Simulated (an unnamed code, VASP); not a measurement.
**Cross-check of GaSe between VASP and the unnamed code**

One calculation is typed for both programs; each brings its own data sets and cutoff. How far apart do they land?

Main program and level: unnamed code; plane waves, with VASP 6.6.1 beside it; G0W0 gap at PBE.

The database entry behind the starting cell differs from later determinations by our own check (a about 0.4 % short), so it need not match the best structure at ambient conditions.

## 1. Set-up

The structure is hexagonal, space group P6_3/mmc (No. 194). The conventional cell has a = 3.742 Å, b = 3.742 Å, c = 15.919 Å, α = 90.00°, β = 90.00°, γ = 120.00°. Nearest to Ga lie 1 Ga at 2.32 Å and 3 Se at 2.48 Å. Nearest to Se lie 3 Ga at 2.48 Å. Farther neighbours and most contacts between anions are not listed.

Coordinates:

```cif
data_structure
_symmetry_space_group_name_H-M 'P6_3/mmc'
_symmetry_Int_Tables_number 194
_cell_length_a 3.7420
_cell_length_b 3.7420
_cell_length_c 15.9190
_cell_angle_alpha 90.000
_cell_angle_beta 90.000
_cell_angle_gamma 120.000
_cell_volume 193.04
loop_
_atom_site_label
_atom_site_type_symbol
_atom_site_symmetry_multiplicity
_atom_site_Wyckoff_symbol
_atom_site_fract_x
_atom_site_fract_y
_atom_site_fract_z
_atom_site_occupancy
Ga1 Ga 4 f 0.33333 0.66667 0.17700 1
Se1 Se 4 f 0.33333 0.66667 0.60000 1
```

## 2. VASP: G0W0 gap, PBE

Quasiparticle shifts depend on high empty states and on the cores, so they are the hardest test of two PAW sets.

Lines of VASP's logs that name or quote its potential files are left out.

Contents of INCAR:

```
SYSTEM = GaSe
PREC = Accurate
ENCUT = 430
ISMEAR = 0
SIGMA = 0.01
LREAL = .FALSE.
GGA = PE
NBANDS = 440
ALGO = EVGW0
NELMGW = 1
ENCUTGW = 100
NOMEGA = 48
PRECFOCK = Fast
NBANDSGW = 48
LWAVE = .TRUE.
LCHARG = .FALSE.
```

Contents of POSCAR:

```
GaSe
1.0
    3.7420000000      0.0000000000      0.0000000000
   -1.8710000000      3.2406670610      0.0000000000
    0.0000000000      0.0000000000     15.9190000000
Ga Se
4 4
Direct
    0.3333333333      0.6666666667      0.1770000000
    0.6666666667      0.3333333333      0.6770000000
    0.3333333333      0.6666666667      0.3230000000
    0.6666666667      0.3333333333      0.8230000000
    0.3333333333      0.6666666667      0.6000000000
    0.6666666667      0.3333333333      0.1000000000
    0.3333333333      0.6666666667      0.9000000000
    0.6666666667      0.3333333333      0.4000000000
```

Contents of KPOINTS:

```
Automatic mesh
0
Gamma
6 6 1
0 0 0
```

Potentials, in the order of the species: Ga_d_GW and Se_GW (PBE family, release 64).

Run with:

```console
$ mpirun -np 8 vasp_std
```

Numbers of over 12 decimals in the logs are rounded to 6 here.

Output:

```text
[banner, memory and clock lines left out]
running    8 mpi-ranks, on    1 nodes
 distrk:  each k-point on    8 cores,    1 groups
 distr:  one band on    1 cores,    8 groups

 POSCAR found type information on POSCAR GaSe
 POSCAR found :  2 types and       8 ions
|                                                                             |
|           W    W    AA    RRRRR   N    N  II  N    N   GGGG   !!!           |
|           W    W   A  A   R    R  NN   N  II  NN   N  G    G  !!!           |
|           W    W  A    A  R    R  N N  N  II  N N  N  G       !!!           |
|           W WW W  AAAAAA  RRRRR   N  N N  II  N  N N  G  GGG   !            |
|           WW  WW  A    A  R   R   N   NN  II  N   NN  G    G                |
|           W    W  A    A  R    R  N    N  II  N    N   GGGG   !!!           |
|                                                                             |
|     For optimal performance we recommend to set                             |
|       NCORE = 2 up to number-of-cores-per-socket                            |
|     NCORE specifies how many cores store one orbital (NPAR=cpu/NCORE).      |
|     This setting can greatly improve the performance of VASP for DFT.       |
|     The default, NCORE=1 might be grossly inefficient on modern             |
|     multi-core architectures or massively parallel machines. Do your        |
|     Unfortunately you need to use the default for GW and RPA                |
|     calculations (for HF NCORE is supported but not extensively tested      |
|     yet).                                                                   |
|                                                                             |

|                                                                             |
|           W    W    AA    RRRRR   N    N  II  N    N   GGGG   !!!           |
|           W    W   A  A   R    R  NN   N  II  NN   N  G    G  !!!           |
|           W    W  A    A  R    R  N N  N  II  N N  N  G       !!!           |
|           W WW W  AAAAAA  RRRRR   N  N N  II  N  N N  G  GGG   !            |
|           WW  WW  A    A  R   R   N   NN  II  N   NN  G    G                |
|           W    W  A    A  R    R  N    N  II  N    N   GGGG   !!!           |
|                                                                             |
|     The default for ENCUTGWSOFT is different in this version of VASP.       |
|     please manually set ENCUTGWSOFT =100 in the INCAR file.                 |
|                                                                             |

 LDA part: xc-table for (Slater+PW92), standard interpolation
 found WAVECAR, reading the header
 POSCAR, INCAR and KPOINTS ok, starting setup
 FFT: planning ... GRIDC
 FFT: planning ... GRID_SOFT
 FFT: planning ... GRID
 reading WAVECAR
 the WAVECAR file was read successfully
 initial charge from wavefunction

 The Fermi energy was updated, please check that it is located mid-gap
 values below the HOMO (VB) or above the LUMO (CB) will cause erroneous energies
 E-fermi :   3.9295

 calculate exact exchange contribution
 the WAVEDER file was read successfully
energies w=
    0.000    0.000    0.514    0.000    1.027    0.000    1.535    0.000
    2.037    0.000    2.533    0.000    3.020    0.000    3.498    0.000
    3.967    0.000    4.428    0.000    4.881    0.000    5.326    0.000
    5.765    0.000    6.198    0.000    6.628    0.000    7.055    0.000
    7.482    0.000    7.909    0.000    8.340    0.000    8.776    0.000
    9.218    0.000    9.670    0.000   10.135    0.000   10.614    0.000
   11.112    0.000   11.633    0.000   12.181    0.000   12.761    0.000
   13.379    0.000   14.044    0.000   14.763    0.000   15.549    0.000
   16.413    0.000   17.376    0.000   18.458    0.000   19.688    0.000
   21.104    0.000   22.758    0.000   24.722    0.000   27.096    0.000
   30.031    0.000   33.754    0.000   38.635    0.000   45.311    0.000
   54.979    0.000   70.193    0.000   97.544    0.000  160.846    0.000
 responsefunction array rank=     456
 LDA part: xc-table for (Slater+PW92), standard interpolation

 allocating   6 responsefunctions rank=   456
 shmem allocating  48 responsefunctions rank=   456
 response function shared by NCSHMEM nodes    1
 Doing            6  frequencies on each core in blocks of           48
NQ=   1    0.0000    0.0000    0.0000,
|.........|.........|.........|.........|.........|.........|.........|.........
 performed       1395000 updates of chi_q(r,r)
 total number of BLAS operations       1706.83 Gflops
NQ=   2    0.1667    0.0000    0.0000,
|.........|.........|.........|.........|.........|.........|.........|.........
 performed       3762000 updates of chi_q(r,r)
 total number of BLAS operations       5095.13 Gflops
NQ=   3    0.3333    0.0000    0.0000,
|.........|.........|.........|.........|.........|.........|.........|.........
 performed       6129000 updates of chi_q(r,r)
 total number of BLAS operations       8811.41 Gflops
NQ=   4    0.5000    0.0000    0.0000,
|.........|.........|.........|.........|.........|.........|.........|.........
 performed       7946000 updates of chi_q(r,r)
 total number of BLAS operations      11756.50 Gflops
NQ=   5    0.1667    0.1667    0.0000,
|.........|.........|.........|.........|.........|.........|.........|.........
 performed      10313000 updates of chi_q(r,r)
 total number of BLAS operations      15372.80 Gflops
NQ=   6    0.3333    0.1667    0.0000,
|.........|.........|.........|.........|.........|.........|.........|.........
 performed      12933000 updates of chi_q(r,r)
 total number of BLAS operations      19431.44 Gflops
NQ=   7    0.3333    0.3333    0.0000,
|.........|.........|.........|.........|.........|.........|.........|.........
 performed      14539000 updates of chi_q(r,r)
 total number of BLAS operations      21931.31 Gflops
 resolving degeneracies of screened two electron integrals

 calculate QP shifts <psi_nk| G(iteration)W_0 |psi_nk>: iteration 1
 writing wavefunctions
 entering main loop
```

Parts of OUTCAR (step 2):

```text
ion  position               nearest neighbor table
   1  0.333  0.667  0.177-   3 2.32   6 2.48   6 2.48   6 2.48
   2  0.667  0.333  0.677-   4 2.32   5 2.48   5 2.48   5 2.48
   3  0.333  0.667  0.323-   1 2.32   8 2.48   8 2.48   8 2.48
   4  0.667  0.333  0.823-   2 2.32   7 2.48   7 2.48   7 2.48
   5  0.333  0.667  0.600-   2 2.48   2 2.48   2 2.48
   6  0.667  0.333  0.100-   1 2.48   1 2.48   1 2.48
   7  0.333  0.667  0.900-   4 2.48   4 2.48   4 2.48
   8  0.667  0.333  0.400-   3 2.48   3 2.48   3 2.48

  LATTYP: Found a hexagonal cell.
 ALAT       =     3.7420000000
 C/A-ratio  =     4.2541421700

 Subroutine GETGRP returns: Found 24 space group operations
 (whereof 12 operations were pure point group operations)

The static configuration has the point symmetry D_3d.
 The point group associated with its full space group is D_6h.

 Found      7 irreducible k-points:

   k-points           NKPTS =      7   k-points in BZ     NKDIM =     36   number of bands    NBANDS=    440

   dimension x,y,z NGX =    28 NGY =   28 NGZ =  108
   dimension x,y,z NGXF=    56 NGYF=   56 NGZF=  216

   ENCUT  =  430.0 eV  31.60 Ry    5.62 a.u.   6.33  6.33 26.92*2*pi/ulx,y,z

   NELECT =      76.0000    total number of electrons

  energy-cutoff  :      430.00
  volume of cell :      193.04
      direct lattice vectors                 reciprocal lattice vectors
     3.742000000  0.000000000  0.000000000     0.267236772  0.154289222  0.000000000
    -1.871000000  3.240667061  0.000000000     0.000000000  0.308578444  0.000000000
     0.000000000  0.000000000 15.919000000     0.000000000  0.000000000  0.062818016

 k-points in reciprocal lattice and weights: Automatic mesh
   0.00000000  0.00000000  0.00000000       0.028
   0.16666667  0.00000000  0.00000000       0.167
   0.33333333  0.00000000  0.00000000       0.167
   0.50000000  0.00000000  0.00000000       0.083
   0.16666667  0.16666667  0.00000000       0.167
   0.33333333  0.16666667  0.00000000       0.333
   0.33333333  0.33333333  0.00000000       0.056

 E-fermi :   3.9295

 QP shifts <psi_nk| G(iteration)W_0 |psi_nk>: iteration 1
 for sc-GW calculations column KS-energies equals QP-energies in previous step
 and V_xc(KS)=  KS-energies - (<T + V_ion + V_H > + <T+V_H+V_ion>^1  + <V_x>^1)
 k-point   1 :       0.0000    0.0000    0.0000
  band No.  KS-energies  QP-energies   sigma(KS)   V_xc(KS)     V^pw_x(r,r')   Z            occupation Imag(sigma)
    ...
     35       2.2834       1.7499     -13.2216     -12.5149     -14.8174       0.7548       2.0000       0.0752
     36       2.4243       1.9051     -13.2990     -12.6131     -14.8332       0.7570       2.0000       0.0728
     37       2.4243       1.9051     -13.2990     -12.6131     -14.8332       0.7570       2.0000       0.0728
     38       3.3374       2.8188     -12.8451     -12.1628     -14.0662       0.7600       2.0000       0.0624
     39       4.5215       5.0348     -10.3333     -10.9911      -6.8936       0.7803       0.0000      -0.0571
     40       5.5404       6.0363     -10.8097     -11.4535      -7.2334       0.7703       0.0000      -0.0626
     41       5.8170       6.2304      -9.9171     -10.4479      -6.0680       0.7789       0.0000      -0.0720
     42       5.8968       6.3227     -10.0385     -10.5855      -6.2026       0.7785       0.0000      -0.0703
    ...

 k-point   2 :       0.1667    0.0000    0.0000
  band No.  KS-energies  QP-energies   sigma(KS)   V_xc(KS)     V^pw_x(r,r')   Z            occupation Imag(sigma)
    ...
     35       1.8927       1.3287     -13.0379     -12.2868     -14.7227       0.7509       2.0000       0.0780
     36       2.0754       1.5267     -13.1574     -12.4296     -14.7751       0.7540       2.0000       0.0756
     37       2.1097       1.4824     -12.1047     -11.2732     -13.5534       0.7544       2.0000       0.0678
     38       3.0257       2.4926     -12.7420     -12.0403     -14.0157       0.7596       2.0000       0.0633
     39       5.8131       6.3549     -10.8735     -11.5823      -7.2489       0.7645       0.0000      -0.0639
     40       5.8756       6.1368      -9.4475      -9.7848      -5.6262       0.7744       0.0000      -0.0743
     41       6.1531       6.7052     -10.9782     -11.7052      -7.2310       0.7595       0.0000      -0.0689
     42       6.2201       6.5266      -9.7166     -10.1150      -5.8037       0.7694       0.0000      -0.0781
    ...

 k-point   3 :       0.3333    0.0000    0.0000
  band No.  KS-energies  QP-energies   sigma(KS)   V_xc(KS)     V^pw_x(r,r')   Z            occupation Imag(sigma)
    ...
     35       1.2823       0.6772     -12.8327     -12.0188     -14.6958       0.7435       2.0000       0.0853
     36       1.4966       0.9061     -12.9702     -12.1789     -14.7602       0.7462       2.0000       0.0822
     37       1.8372       1.2414     -12.0606     -11.2678     -13.5142       0.7516       2.0000       0.0702
     38       1.9713       1.3606     -12.3079     -11.4964     -13.8023       0.7526       2.0000       0.0703
     39       4.7397       4.8723      -9.0673      -9.2368      -5.5800       0.7825       0.0000      -0.0668
     40       5.2292       5.6484     -10.1836     -10.7257      -6.6428       0.7733       0.0000      -0.0630
     41       5.4576       5.6540      -9.7124      -9.9664      -6.1321       0.7732       0.0000      -0.0692
     42       5.7205       6.2019     -10.4917     -11.1183      -6.7804       0.7683       0.0000      -0.0676
    ...

 k-point   4 :       0.5000    0.0000    0.0000
  band No.  KS-energies  QP-energies   sigma(KS)   V_xc(KS)     V^pw_x(r,r')   Z            occupation Imag(sigma)
    ...
     35       1.0281       0.4099     -12.7626     -11.9267     -14.7033       0.7396       2.0000       0.0893
     36       1.2004       0.5948     -12.3867     -11.5606     -14.4088       0.7331       2.0000       0.0931
     37       1.2499       0.6446     -12.9022     -12.0878     -14.7679       0.7432       2.0000       0.0857
     38       1.4176       0.7799     -12.0296     -11.1786     -13.6166       0.7493       2.0000       0.0752
     39       4.5756       4.9432      -9.8587     -10.3304      -6.4500       0.7795       0.0000      -0.0607
     40       4.6300       4.7357      -9.3163      -9.4516      -5.9438       0.7811       0.0000      -0.0649
     41       5.2473       5.4121      -9.6905      -9.9031      -6.1710       0.7754       0.0000      -0.0677
     42       5.4182       5.8813     -10.4797     -11.0810      -6.8616       0.7701       0.0000      -0.0655
    ...

[... 3 further parts left out ...]
```

(Continued in part 2 of 2.)

[Lines on the potential files, build, host, timing and source positions are cut from VASP's logs without a mark.]

[Logs are printed without paths, hosts, clocks, repeated set-up lines and the standing remarks that a program may print on its own settings, such as how far it seeks lower states.]

[Hosts, paths, dates, database ids (printed as entryN), source tags and the programs' standing remarks are cut or masked in the printed files.]
